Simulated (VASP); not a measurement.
# NbRu (Pm-3m) in VASP: a series of runs

Runs on NbRu. Level: r2SCAN+D4. Tasks: single point.

Everything below comes from runs of VASP 6.6.1. Logs are shortened: lines on timing, memory, paths and dates and some standing lists are left out, and cuts for length are marked.

## 1. The structure

It takes space group Pm-3m (No. 221, cubic). The conventional cell has a = 3.141 Å, b = 3.141 Å, c = 3.141 Å, α = 90.00°, β = 90.00°, γ = 90.00°. Nb (site symmetry m-3m) has 8 Ru at 2.72 Å as nearest neighbours. Around Ru (site symmetry m-3m) lie 8 Nb at 2.72 Å.

## 2. Single point, r2SCAN+D4

Contents of POSCAR:

```
NbRu
1.0
    3.1409676979      0.0000000000      0.0000000000
    0.0000000000      3.1409676979      0.0000000000
    0.0000000000      0.0000000000      3.1409676979
Nb Ru
1 1
Direct
    0.0000000000      0.0000000000      0.0000000000
    0.5000000000      0.5000000000      0.5000000000
```

Contents of INCAR.step1:

```
ALGO = Normal
EDIFF = 1E-4
ENCUT = 520
GGA = PE
ISMEAR = 1
LASPH = True
LCHARG = False
LREAL = False
LWAVE = True
NBANDS = 20
NELM = 100
PREC = Accurate
SIGMA = 0.2
```

Contents of INCAR.step2:

```
ALGO = Normal
EDIFF = 1E-6
ENCUT = 520
ISIF = 2
ISMEAR = 1
ISTART = 1
IVDW = 13
LASPH = True
LCHARG = True
LELF = True
LMIXTAU = True
LREAL = False
LVHAR = True
LWAVE = False
METAGGA = R2SCAN
NBANDS = 20
NELM = 100
PREC = Accurate
SIGMA = 0.2
VDW_A1 = 0.51559235
VDW_A2 = 5.77342911
VDW_S6 = 1.0
VDW_S8 = 0.6018749
```

Contents of KPOINTS:

```
k-points
0
Gamma
  7 7 7
```

Potentials or basis: VASP PAW PBE potentials, release 64 (Nb_sv, Ru_pv).

The run is started by

```console
$ cat potpaw_PBE.64/Nb_sv/POTCAR potpaw_PBE.64/Ru_pv/POTCAR > POTCAR
$ cp INCAR.step1 INCAR
$ mpirun -np 1 vasp_std > vasp.out
$ cp INCAR.step2 INCAR
$ mpirun -np 1 vasp_std > vasp.out
```

OUTCAR:

```text
EDIFF = 1E-6
   ENCUT = 520
   ISIF = 2
   ISMEAR = 1
   ISTART = 1
   IVDW = 13
   LASPH = True
   LREAL = False
   METAGGA = R2SCAN
   NELM = 100
   PREC = Accurate

 ion  position               nearest neighbor table
   1  0.000  0.000  0.000-   2 2.72   2 2.72   2 2.72   2 2.72   2 2.72   2 2.72   2 2.72   2 2.72

   2  0.500  0.500  0.500-   1 2.72   1 2.72   1 2.72   1 2.72   1 2.72   1 2.72   1 2.72   1 2.72

  LATTYP: Found a simple cubic cell.
 ALAT       =     3.1409676979

  Lattice vectors:

 A1 = (   3.1409676979,   0.0000000000,   0.0000000000)
 A2 = (   0.0000000000,   3.1409676979,   0.0000000000)
 A3 = (   0.0000000000,   0.0000000000,   3.1409676979)

Analysis of symmetry for initial positions (statically):
=====================================================================
 Subroutine PRICEL returns:
 Original cell was already a primitive cell.

 Routine SETGRP: Setting up the symmetry group for a
 simple cubic supercell.

 Subroutine GETGRP returns: Found 48 space group operations
 (whereof 48 operations were pure point group operations)
 out of a pool of 48 trial point group operations.

The static configuration has the point symmetry O_h .

Analysis of symmetry for dynamics (positions and initial velocities):
=====================================================================
 Subroutine PRICEL returns:
 Original cell was already a primitive cell.

 Routine SETGRP: Setting up the symmetry group for a
 simple cubic supercell.

 Subroutine GETGRP returns: Found 48 space group operations
 (whereof 48 operations were pure point group operations)
 out of a pool of 48 trial point group operations.

The dynamic configuration has the point symmetry O_h .

 Subroutine INISYM returns: Found 48 space group operations
 (whereof 48 operations are pure point group operations),
 and found     1 'primitive' translations

----------------------------------------------------------------------------------------

                                     Primitive cell

  volume of cell :      30.9878

  direct lattice vectors                    reciprocal lattice vectors
     3.140967698  0.000000000  0.000000000     0.318373220  0.000000000  0.000000000
     0.000000000  3.140967698  0.000000000     0.000000000  0.318373220  0.000000000
     0.000000000  0.000000000  3.140967698     0.000000000  0.000000000  0.318373220

  length of vectors
     3.140967698  3.140967698  3.140967698     0.318373220  0.318373220  0.318373220

  position of ions in fractional coordinates (direct lattice)
     0.000000000  0.000000000  0.000000000
     0.500000000  0.500000000  0.500000000

  ion indices of the primitive-cell ions
   primitive index   ion index
                 1           1
                 2           2

----------------------------------------------------------------------------------------

 KPOINTS: k-points

Automatic generation of k-mesh.
 Grid dimensions read from file:
 generate k-points for:    7    7    7

 Generating k-lattice:

  Cartesian coordinates                     Fractional coordinates (reciprocal lattice)
     0.045481889  0.000000000  0.000000000     0.142857143  0.000000000  0.000000000
     0.000000000  0.045481889  0.000000000     0.000000000  0.142857143  0.000000000
     0.000000000  0.000000000  0.045481889     0.000000000  0.000000000  0.142857143

  Length of vectors
     0.045481889  0.045481889  0.045481889

  Shift w.r.t. Gamma in fractional coordinates (k-lattice)
     0.000000000  0.000000000  0.000000000

 Subroutine IBZKPT returns following result:
 ===========================================

 Found     20 irreducible k-points:

 Following reciprocal coordinates:
            Coordinates               Weight
  0.000000  0.000000  0.000000      1.000000
  0.142857  0.000000  0.000000      6.000000
  0.285714  0.000000  0.000000      6.000000
  0.428571  0.000000  0.000000      6.000000
  0.142857  0.142857  0.000000     12.000000
  0.285714  0.142857  0.000000     24.000000
[... 12 lines left out ...]
  0.428571  0.428571  0.285714     24.000000
  0.428571  0.428571  0.428571      8.000000
   k-points           NKPTS =     20   k-points in BZ     NKDIM =     20   number of bands    NBANDS=     20
   number of dos      NEDOS =    301   number of ions     NIONS =      2
   total plane-waves  NPLWV =  13824
   dimension x,y,z NGX =    24 NGY =   24 NGZ =   24
   dimension x,y,z NGXF=    48 NGYF=   48 NGZF=   48
   ions per type =               1   1
   NGX,Y,Z   is equivalent  to a cutoff of  12.70, 12.70, 12.70 a.u.
   NGXF,Y,Z  is equivalent  to a cutoff of  25.41, 25.41, 25.41 a.u.
 SYSTEM =  unknown system
   PREC   = accura    normal or accurate (medium, high low for compatibility)
   ISTART =      1    job   : 0-new  1-cont  2-samecut
   ICHARG =      0    charge: 1-file 2-atom 10-const
   ISPIN  =      1    spin polarized calculation?
   LNONCOLLINEAR =      F non collinear calculations
   LSORBIT =      F    spin-orbit coupling
   LASPH  =      T    aspherical Exc in radial PAW
   ENCUT  =  520.0 eV  38.22 Ry    6.18 a.u.   5.84  5.84  5.84*2*pi/ulx,y,z
   NELM   =    100;   NELMIN=  2; NELMDL=  0     # of ELM steps
   EDIFF  = 0.1E-05   stopping-criterion for ELM
   LREAL  =      F    real-space projection
   EDIFFG = 0.1E-04   stopping-criterion for IOM
   NSW    =      0    number of steps for IOM
   IBRION =     -1    ionic relax: 0-MD 1-quasi-New 2-CG
   NFREE  =      0    steps in history (QN), initial steepest desc. (CG)
   ISIF   =      2    stress and relaxation
   ISYM   =      2    0-nonsym 1-usesym 2-fastsym
   POTIM  = 0.5000    time-step for ionic-motion
   TEBEG  =    0.0;   TEEND  =   0.0 temperature during run
   PSTRESS=    0.0 pullay stress
   NELECT =      27.0000    total number of electrons
   NUPDOWN=      -1.0000    fix difference up-down
   EMIN   =  10.00;   EMAX   =-10.00  energy-range for DOS
   EFERMI =   0.00;   METHOD = LEGACY
   ISMEAR =     1;   SIGMA  =   0.20  broadening in eV -4-tet -1-fermi 0-gaus
   EFERMI_NEDOS =   21; number of points for ismear=-14 and -15
   IALGO  =     38    algorithm
   IMIX   =      4    mixing-type and parameters
     AMIX     =   0.40;   BMIX     =  1.00
     AMIX_MAG =   1.60;   BMIX_MAG =  1.00
  volume/ion in A,a.u.               =      15.49       104.56
  Fermi-wavevector in a.u.,A,eV,Ry     =   1.563625  2.954823 33.265200  2.444923
  Thomas-Fermi vector in A             =   2.666369
   LORBIT       =      0    0 simple, 1 ext, 2 COOP (PROOUT), +10 PAW based schemes
   METAGGA = R2SCAN    functional components
   LHFCALC =     F    Hartree Fock is set to
   AEXX    =    0.0000 exact exchange contribution
   IVDW    =    13    specifies the selected vdW correction
   LEPSILON=     F    determine dielectric tensor
   LRPA    =     F    only Hartree local field effects (RPA)
 non-spin polarized calculation
 Methfessel and Paxton  Order N= 1 SIGMA  =   0.20
  energy-cutoff  :      520.00
  volume of cell :       30.99
 maximum number of plane-waves:       858
 NGX is ok and might be reduce to    24
   NGX = 11   NGY = 11   NGZ = 11

 number of electron      26.9999994 magnetization

 Free energy of the ion-electron system (eV)
  ---------------------------------------------------
  ext. energy  EPLUGINS =         0.00000000
  ---------------------------------------------------
  free energy    TOTEN  =       -50.72009357 eV

  energy without entropy =      -50.72213613  energy(sigma->0) =      -50.72077442

 E-fermi :  13.0311     XC(G=0): -14.5287

 val. band max:       13.0051818297   @ k =   0.4286   0.4286   0.4286
 cond. band min:      13.0793993678   @ k =   0.2857   0.1429   0.1429
 fundamental gap:      0.0742175381
 Fermi energy:        13.0311308287

 k-point     1 :       0.0000    0.0000    0.0000
  band No.  band energies     occupation
      1     -44.4463      2.00000
      2     -31.6176      2.00000
      3     -31.6176      2.00000
      4     -31.6176      2.00000
      5     -19.5703      2.00000
      6     -19.5703      2.00000
[... 12 lines left out ...]
     19      21.9784      0.00000
     20      21.9784      0.00000

 k-point     2 :       0.1429    0.0000    0.0000
  band No.  band energies     occupation
      1     -44.4402      2.00000
      2     -31.6381      2.00000
      3     -31.6139      2.00000
      4     -31.6139      2.00000
      5     -19.6638      2.00000
      6     -19.5694      2.00000
[... 12 lines left out ...]
     19      20.7575      0.00000
     20      21.4144      0.00000

 k-point     3 :       0.2857    0.0000    0.0000
  band No.  band energies     occupation
      1     -44.4265      2.00000
      2     -31.6839      2.00000
      3     -31.6055      2.00000
      4     -31.6055      2.00000
      5     -19.8693      2.00000
      6     -19.5675      2.00000
[... 12 lines left out ...]
     19      18.6404      0.00000
     20      21.4141      0.00000

 k-point     4 :       0.4286    0.0000    0.0000
  band No.  band energies     occupation
      1     -44.4155      2.00000
      2     -31.7203      2.00000
      3     -31.5989      2.00000
      4     -31.5989      2.00000
      5     -20.0298      2.00000
      6     -19.5660      2.00000
[... 12 lines left out ...]
     19      17.6569      0.00000
     20      21.4140      0.00000

 k-point     5 :       0.1429    0.1429    0.0000
  band No.  band energies     occupation
      1     -44.4337      2.00000
      2     -31.6419      2.00000
      3     -31.6298      2.00000
      4     -31.6104      2.00000
      5     -19.6757      2.00000
      6     -19.6414      2.00000
[... 12 lines left out ...]
     19      21.4150      0.00000
     20      21.5084      0.00000
[... 261 lines left out ...]
      6     -19.8021      2.00000
[... 12 lines left out ...]
     19      21.4131      0.00000
     20      23.2566      0.00000

 k-point    18 :       0.4286    0.2857    0.2857
  band No.  band energies     occupation
      1     -44.3638      2.00000
      2     -31.7258      2.00000
      3     -31.6794      2.00000
      4     -31.6719      2.00000
      5     -19.9387      2.00000
      6     -19.8056      2.00000
[... 12 lines left out ...]
     19      20.8077      0.00000
     20      21.4132      0.00000

 k-point    19 :       0.4286    0.4286    0.2857
  band No.  band energies     occupation
      1     -44.3499      2.00000
      2     -31.7225      2.00000
      3     -31.7222      2.00000
      4     -31.6680      2.00000
      5     -19.9283      2.00000
      6     -19.9278      2.00000
[... 12 lines left out ...]
     19      21.1879      0.00000
     20      21.4154      0.00000

 k-point    20 :       0.4286    0.4286    0.4286
  band No.  band energies     occupation
      1     -44.3365      2.00000
      2     -31.7145      2.00000
      3     -31.7123      2.00000
      4     -31.7123      2.00000
      5     -19.9353      2.00000
      6     -19.9353      2.00000
[... 12 lines left out ...]
     19      21.4514      0.00000
     20      21.7329      0.00000

------------------------ aborting loop because EDIFF is reached ----------------------------------------

  DFT-D4 for vdW energy calculation

  Edisp (eV):   -0.27986

  FORCE on cell =-STRESS in cart. coord.  units (eV):
  Direction    XX          YY          ZZ          XY          YZ          ZX
  --------------------------------------------------------------------------------------
  -------------------------------------------------------------------------------------
  Total       0.58386     0.58386     0.58386    -0.00000     0.00000     0.00000
  in kB      30.18753    30.18753    30.18753    -0.00000     0.00000     0.00000
  external pressure =       30.19 kB  Pullay stress =        0.00 kB

 VOLUME and BASIS-vectors are now :
 -----------------------------------------------------------------------------
  energy-cutoff  :      520.00
  volume of cell :       30.99
      direct lattice vectors                 reciprocal lattice vectors
     3.140967698  0.000000000  0.000000000     0.318373220  0.000000000  0.000000000
     0.000000000  3.140967698  0.000000000     0.000000000  0.318373220  0.000000000
     0.000000000  0.000000000  3.140967698     0.000000000  0.000000000  0.318373220

 POSITION                                       TOTAL-FORCE (eV/Angst)
 -----------------------------------------------------------------------------------
      0.00000      0.00000      0.00000         0.000000      0.000000      0.000000
      1.57048      1.57048      1.57048         0.000000      0.000000      0.000000
 -----------------------------------------------------------------------------------
    total drift:                                0.000000      0.000000     -0.000000

  FREE ENERGIE OF THE ION-ELECTRON SYSTEM (eV)
  ---------------------------------------------------
  free  energy   TOTEN  =       -50.9999562035 eV

  energy  without entropy=      -51.0019987638  energy(sigma->0) =      -51.00063706
```

Run time: 30 s. Hardware: 1 thread of Intel Xeon Platinum 8259CL at 2.50GHz (Skylake/Cascade Lake), shared host; peak memory 0.15 GiB.

What came out:

| Property | Result |
| --- | --- |
| Free energy | -51.0000 eV |
| Pressure | 3.0 GPa |
| Band gap on the k mesh | none (metal or under the smearing width) |
| Dispersion energy per atom | -0.140 eV |

Caveat: the PAW data sets were made with another functional, which shifts forces and pressure a little; pairwise dispersion overbinds metals, which lowers pressure and volume.

## 3. Single point, r2SCAN+D4

This run uses another cell than the first one, of 16.14 Å³/atom, 1.042 times its volume.

Contents of POSCAR:

```
NbRu
1.0
    3.1840000000      0.0000000000      0.0000000000
    0.0000000000      3.1840000000      0.0000000000
    0.0000000000      0.0000000000      3.1840000000
Nb Ru
1 1
Direct
    0.0000000000      0.0000000000      0.0000000000
    0.5000000000      0.5000000000      0.5000000000
```

Contents of INCAR.step1:

```
SYSTEM = NbRu
  ALGO = Normal
  EDIFF = 1E-4
  ENCUT = 520
  GGA = PE
  ISMEAR = 1
  LASPH = .TRUE.
  LCHARG = .FALSE.
  LREAL = .FALSE.
  LWAVE = .TRUE.
  NBANDS = 20
  NELM = 60
  PREC = Accurate
  SIGMA = 0.2
```

Contents of INCAR.step2:

```
SYSTEM = NbRu
  ALGO = Normal
  EDIFF = 1E-7
  ENCUT = 520
  ISIF = 2
  ISMEAR = 1
  ISTART = 1
  IVDW = 13
  LASPH = .TRUE.
  LCHARG = .FALSE.
  LMIXTAU = .TRUE.
  LREAL = .FALSE.
  LWAVE = .FALSE.
  METAGGA = R2SCAN
  NBANDS = 20
  NELM = 60
  PREC = Accurate
  SIGMA = 0.2
  VDW_A1 = 0.51559235
  VDW_A2 = 5.77342911
  VDW_S6 = 1.0
  VDW_S8 = 0.6018749
```

Contents of KPOINTS:

```
k-points
0
G
  7 7 7
  0 0 0
```

Potentials or basis: VASP PAW PBE potentials, release 64 (Nb_sv, Ru_pv).

The run is started by

```console
$ cat potpaw_PBE.64/Nb_sv/POTCAR potpaw_PBE.64/Ru_pv/POTCAR > POTCAR
$ cp INCAR.step1 INCAR
$ mpirun -np 1 vasp_std > vasp.out
$ cp INCAR.step2 INCAR
$ mpirun -np 1 vasp_std > vasp.out
```

Wall time 33 s (1 thread of Intel Xeon Platinum 8259CL at 2.50GHz (Skylake/Cascade Lake), shared host); peak memory 0.15 GiB.

The run converged. Its results:

```yaml
Free_energy: -50.9830 eV
Pressure: -7.0 GPa
Band_gap_on_the_k_mesh: none (metal or under the smearing width)
Dispersion_energy_per_atom: -0.135 eV
```

Levels at points of the mesh, in eV from the Fermi level:
| k point | band 10 | band 11 | band 12 | band 13 | band 14 | band 15 | band 16 | band 17 |
| --- | --- | --- | --- | --- | --- | --- | --- | --- |
| (0.00, 0.00, 0.00) | -5.94 | -2.47 | -2.47 | -2.47 | 0.89 | 0.89 | 3.45 | 3.45 |

Caveat: the PAW data sets were made with another functional, which shifts forces and pressure a little; pairwise dispersion overbinds metals, which lowers pressure and volume.

(Continued in part 2 of 2.)
